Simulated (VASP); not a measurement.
# CdAu (P-6m2) in VASP: notebook

Runs on CdAu. Level: PBEsol. Tasks: single point.

Program: VASP 6.6.1. These are calculated values, not measurements. Logs are shortened: lines on timing, memory, paths and dates and some standing lists are left out, and cuts for length are marked.

### 1 The cell of the first run

It takes space group P-6m2 (No. 187, hexagonal). The conventional cell has a = 3.036 Å, b = 3.036 Å, c = 3.846 Å, α = 90.00°, β = 90.00°, γ = 120.00°. Cd (site symmetry -6m2) has 6 Au at 2.60 Å and 6 Cd at 3.04 Å within 3.4 Å. Within 3.4 Å of Au (site symmetry -6m2) lie 6 Cd at 2.60 Å and 6 Au at 3.04 Å.

### 2 Single point, PBEsol (15.35 Å³/atom)

Contents of INCAR:

```
  PREC = Accurate
  ENCUT = 520
  EDIFF = 1E-6
  ISMEAR = 0
  SIGMA = 0.15
  LREAL = F
  LASPH = T
  NELM = 80
  ALGO = Fast
  ISIF = 2
  LWAVE = F
  LCHARG = F
  GGA = PS
  NBANDS = 18
```

Contents of KPOINTS:

```
Automatic mesh
0
Gamma
  18 18 12
```

Contents of POSCAR:

```
CdAu
1.0
    3.0364903274      0.0000000000      0.0000000000
   -1.5182451637      2.6296777619      0.0000000000
    0.0000000000      0.0000000000      3.8457149997
Cd Au
1 1
Direct
    0.0000000000      0.0000000000      0.0000000000
    0.3333333333      0.6666666667      0.5000000000
```

Potentials or basis: VASP PAW PBE potentials, release 64 (Cd, Au).

Started as:

```bash
$ cat potpaw_PBE.64/Cd/POTCAR potpaw_PBE.64/Au/POTCAR > POTCAR
$ mpirun -np 1 vasp_std > vasp.out
```

OUTCAR:

```text
PREC = Accurate
   ENCUT = 520
   EDIFF = 1E-6
   ISMEAR = 0
   LREAL = F
   LASPH = T
   NELM = 80
   ISIF = 2
   GGA = PS

 ion  position               nearest neighbor table
   1  0.000  0.000  0.000-   2 2.60   2 2.60   2 2.60   2 2.60   2 2.60   2 2.60
   2  0.333  0.667  0.500-   1 2.60   1 2.60   1 2.60   1 2.60   1 2.60   1 2.60

  LATTYP: Found a hexagonal cell.
 ALAT       =     3.0364903274
 C/A-ratio  =     1.2665000000

  Lattice vectors:

 A1 = (   3.0364903274,   0.0000000000,   0.0000000000)
 A2 = (  -1.5182451637,   2.6296777619,   0.0000000000)
 A3 = (   0.0000000000,   0.0000000000,   3.8457149997)

Analysis of symmetry for initial positions (statically):
=====================================================================
 Subroutine PRICEL returns:
 Original cell was already a primitive cell.

 Routine SETGRP: Setting up the symmetry group for a
 hexagonal supercell.

 Subroutine GETGRP returns: Found 12 space group operations
 (whereof 12 operations were pure point group operations)
 out of a pool of 24 trial point group operations.

The static configuration has the point symmetry D_3h.

Analysis of symmetry for dynamics (positions and initial velocities):
=====================================================================
 Subroutine PRICEL returns:
 Original cell was already a primitive cell.

 Routine SETGRP: Setting up the symmetry group for a
 hexagonal supercell.

 Subroutine GETGRP returns: Found 12 space group operations
 (whereof 12 operations were pure point group operations)
 out of a pool of 24 trial point group operations.

The dynamic configuration has the point symmetry D_3h.

 Subroutine INISYM returns: Found 12 space group operations
 (whereof 12 operations are pure point group operations),
 and found     1 'primitive' translations

----------------------------------------------------------------------------------------

                                     Primitive cell

  volume of cell :      30.7080

  direct lattice vectors                    reciprocal lattice vectors
     3.036490327  0.000000000  0.000000000     0.329327576  0.190137365  0.000000000
    -1.518245164  2.629677762  0.000000000     0.000000000  0.380274730  0.000000000
     0.000000000  0.000000000  3.845715000     0.000000000  0.000000000  0.260029669

  length of vectors
     3.036490327  3.036490327  3.845715000     0.380274730  0.380274730  0.260029669

  position of ions in fractional coordinates (direct lattice)
     0.000000000  0.000000000  0.000000000
     0.333333333  0.666666667  0.500000000

  ion indices of the primitive-cell ions
   primitive index   ion index
                 1           1
                 2           2

----------------------------------------------------------------------------------------

 KPOINTS: Automatic mesh

Automatic generation of k-mesh.
 Grid dimensions read from file:
 generate k-points for:   18   18   12

 Generating k-lattice:

  Cartesian coordinates                     Fractional coordinates (reciprocal lattice)
     0.018295976  0.010563187  0.000000000     0.055555556 -0.000000000  0.000000000
     0.000000000  0.021126374  0.000000000     0.000000000  0.055555556  0.000000000
     0.000000000  0.000000000  0.021669139     0.000000000  0.000000000  0.083333333

  Length of vectors
     0.021126374  0.021126374  0.021669139

  Shift w.r.t. Gamma in fractional coordinates (k-lattice)
     0.000000000  0.000000000  0.000000000

 Subroutine IBZKPT returns following result:
 ===========================================

 Found    259 irreducible k-points:

 Following reciprocal coordinates:
            Coordinates               Weight
  0.000000  0.000000  0.000000      1.000000
  0.055556 -0.000000  0.000000      6.000000
  0.111111 -0.000000  0.000000      6.000000
  0.166667  0.000000  0.000000      6.000000
  0.222222 -0.000000  0.000000      6.000000
  0.277778  0.000000  0.000000      6.000000
[... 16 lines left out ...]
  0.333333  0.111111  0.000000     12.000000
  0.388889  0.111111  0.000000     12.000000
 [... further k-points ...]
   k-points           NKPTS =    259   k-points in BZ     NKDIM =    259   number of bands    NBANDS=     18
   number of dos      NEDOS =    301   number of ions     NIONS =      2
   total plane-waves  NPLWV =  17280
   dimension x,y,z NGX =    24 NGY =   24 NGZ =   30
   dimension x,y,z NGXF=    48 NGYF=   48 NGZF=   60
   ions per type =               1   1
   NGX,Y,Z   is equivalent  to a cutoff of  13.14, 13.14, 12.97 a.u.
   NGXF,Y,Z  is equivalent  to a cutoff of  26.28, 26.28, 25.94 a.u.
 SYSTEM =  unknown system
   PREC   = accura    normal or accurate (medium, high low for compatibility)
   ISTART =      0    job   : 0-new  1-cont  2-samecut
   ICHARG =      2    charge: 1-file 2-atom 10-const
   ISPIN  =      1    spin polarized calculation?
   LNONCOLLINEAR =      F non collinear calculations
   LSORBIT =      F    spin-orbit coupling
   LASPH  =      T    aspherical Exc in radial PAW
   ENCUT  =  520.0 eV  38.22 Ry    6.18 a.u.   5.65  5.65  7.15*2*pi/ulx,y,z
   NELM   =     80;   NELMIN=  2; NELMDL= -5     # of ELM steps
   EDIFF  = 0.1E-05   stopping-criterion for ELM
   LREAL  =      F    real-space projection
   EDIFFG = 0.1E-04   stopping-criterion for IOM
   NSW    =      0    number of steps for IOM
   IBRION =     -1    ionic relax: 0-MD 1-quasi-New 2-CG
   NFREE  =      0    steps in history (QN), initial steepest desc. (CG)
   ISIF   =      2    stress and relaxation
   ISYM   =      2    0-nonsym 1-usesym 2-fastsym
   POTIM  = 0.5000    time-step for ionic-motion
   TEBEG  =    0.0;   TEEND  =   0.0 temperature during run
   PSTRESS=    0.0 pullay stress
   NELECT =      23.0000    total number of electrons
   NUPDOWN=      -1.0000    fix difference up-down
   EMIN   =  10.00;   EMAX   =-10.00  energy-range for DOS
   EFERMI =   0.00;   METHOD = LEGACY
   ISMEAR =     0;   SIGMA  =   0.15  broadening in eV -4-tet -1-fermi 0-gaus
   EFERMI_NEDOS =   21; number of points for ismear=-14 and -15
   IALGO  =     68    algorithm
   IMIX   =      4    mixing-type and parameters
     AMIX     =   0.40;   BMIX     =  1.00
     AMIX_MAG =   1.60;   BMIX_MAG =  1.00
  volume/ion in A,a.u.               =      15.35       103.61
  Fermi-wavevector in a.u.,A,eV,Ry     =   1.486735  2.809522 30.074063  2.210381
  Thomas-Fermi vector in A             =   2.599984
   LORBIT       =      0    0 simple, 1 ext, 2 COOP (PROOUT), +10 PAW based schemes
   GGA     = PS    functional components
   LHFCALC =     F    Hartree Fock is set to
   AEXX    =    0.0000 exact exchange contribution
   IVDW    =     0    specifies the selected vdW correction
   LEPSILON=     F    determine dielectric tensor
   LRPA    =     F    only Hartree local field effects (RPA)
 non-spin polarized calculation
 RMM-DIIS sequential band-by-band and
 Gauss-broadening in eV      SIGMA  =   0.15
  energy-cutoff  :      520.00
  volume of cell :       30.71
 maximum number of plane-waves:       846
 NGX is ok and might be reduce to    24
   NGX = 11   NGY = 11   NGZ = 15

 number of electron      22.9999994 magnetization

 Free energy of the ion-electron system (eV)
  ---------------------------------------------------
  ext. energy  EPLUGINS =         0.00000000
  ---------------------------------------------------
  free energy    TOTEN  =        -4.41614070 eV

  energy without entropy =       -4.41114066  energy(sigma->0) =       -4.41364068

 E-fermi :   8.3227     XC(G=0): -13.2922

 val. band max:        8.3105536461   @ k =   0.3889   0.1111   0.2500
 cond. band min:       8.3235107999   @ k =   0.3333   0.2222   0.0833
 fundamental gap:      0.0129571538
 Fermi energy:         8.3227244364

 k-point     1 :       0.0000    0.0000    0.0000
  band No.  band energies     occupation
      1      -3.0685      2.00000
      2      -2.2169      2.00000
      3      -1.1927      2.00000
      4      -1.1927      2.00000
      5      -0.9758      2.00000
      6      -0.9758      2.00000
[... 10 lines left out ...]
     17      25.0089      0.00000
     18      25.2749      0.00000

 k-point     2 :       0.0556   -0.0000    0.0000
  band No.  band energies     occupation
      1      -2.9911      2.00000
      2      -2.1908      2.00000
      3      -1.2110      2.00000
      4      -1.1648      2.00000
      5      -0.9959      2.00000
      6      -0.9912      2.00000
[... 10 lines left out ...]
     17      25.0684      0.00000
     18      25.8792      0.00000

 k-point     3 :       0.1111   -0.0000    0.0000
  band No.  band energies     occupation
      1      -2.7680      2.00000
      2      -2.1206      2.00000
      3      -1.2513      2.00000
      4      -1.0836      2.00000
      5      -1.0555      2.00000
      6      -1.0350      2.00000
[... 10 lines left out ...]
     17      25.3587      0.00000
     18      26.6361      0.00000

 k-point     4 :       0.1667    0.0000    0.0000
  band No.  band energies     occupation
      1      -2.4369      2.00000
      2      -2.0349      2.00000
      3      -1.2568      2.00000
      4      -1.1510      2.00000
      5      -1.1009      2.00000
      6      -0.9569      2.00000
[... 375 lines left out ...]
      4      -1.2732      2.00000
      5      -0.7911      2.00000
      6       0.4980      2.00000
[... 10 lines left out ...]
     17      22.1982      0.00000
     18      23.8427      0.00000

 k-point    23 :       0.3333    0.1111    0.0000
  band No.  band energies     occupation
      1      -2.1042      2.00000
      2      -1.7736      2.00000
      3      -1.5952      2.00000
      4      -1.3161      2.00000
      5      -0.6045      2.00000
      6       1.1042      2.00000
[... 10 lines left out ...]
     17      21.4236      0.00000
     18      23.6762      0.00000

 k-point    24 :       0.3889    0.1111    0.0000
  band No.  band energies     occupation
      1      -2.1629      2.00000
      2      -1.8491      2.00000
      3      -1.5501      2.00000
      4      -1.3440      2.00000
      5      -0.4907      2.00000
      6       1.5286      2.00000
[... 10 lines left out ...]
     17      20.7294      0.00000
     18      23.1524      0.00000

 [... further k-points ...]

------------------------ aborting loop because EDIFF is reached ----------------------------------------

  FORCE on cell =-STRESS in cart. coord.  units (eV):
  Direction    XX          YY          ZZ          XY          YZ          ZX
  --------------------------------------------------------------------------------------
  -------------------------------------------------------------------------------------
  Total        7.0872731      7.0872731     11.7689123      0.0000000      0.0000000     -0.0000000
  in kB      369.7755738    369.7755738    614.0381831      0.0000000      0.0000000     -0.0000000
  external PRESSURE =     451.1964436 kB  Pullay stress =       0.0000000 kB

 VOLUME and BASIS-vectors are now :
 -----------------------------------------------------------------------------
  energy-cutoff  :      520.00
  volume of cell :       30.71
      direct lattice vectors                 reciprocal lattice vectors
     3.036490327  0.000000000  0.000000000     0.329327576  0.190137365  0.000000000
    -1.518245164  2.629677762  0.000000000     0.000000000  0.380274730  0.000000000
     0.000000000  0.000000000  3.845715000     0.000000000  0.000000000  0.260029669

 POSITION                                       TOTAL-FORCE (eV/Angst)
 -----------------------------------------------------------------------------------
      0.00000      0.00000      0.00000         0.000000      0.000000      0.000000
     -0.00000      1.75312      1.92286        -0.000000      0.000000      0.000000
 -----------------------------------------------------------------------------------
    total drift:                                0.000000     -0.000000     -0.000000

  FREE ENERGIE OF THE ION-ELECTRON SYSTEM (eV)
  ---------------------------------------------------
  free  energy   TOTEN  =        -4.4161406969 eV

  energy  without entropy=       -4.4111406569  energy(sigma->0) =       -4.41364068
```

Wall time 43 s (1 thread of Intel Xeon 6975P-C (Granite Rapids), shared host); peak memory 0.26 GiB.

What came out:

```
Free energy            : -4.4161 eV
Pressure               : 45.1 GPa
Band gap on the k mesh : zero (an odd number of electrons rules out a gap without spin polarisation)
```

Caveat: the stress differs along the axes, from 37 to 61 GPa; the PAW data sets were made with another functional, which shifts forces and pressure a little; spin-orbit coupling is left out, which moves the levels of the heavy elements.

[end of part 1 of 2]

The gap in the log of VASP goes by the Fermi energy; the results here count the filled bands.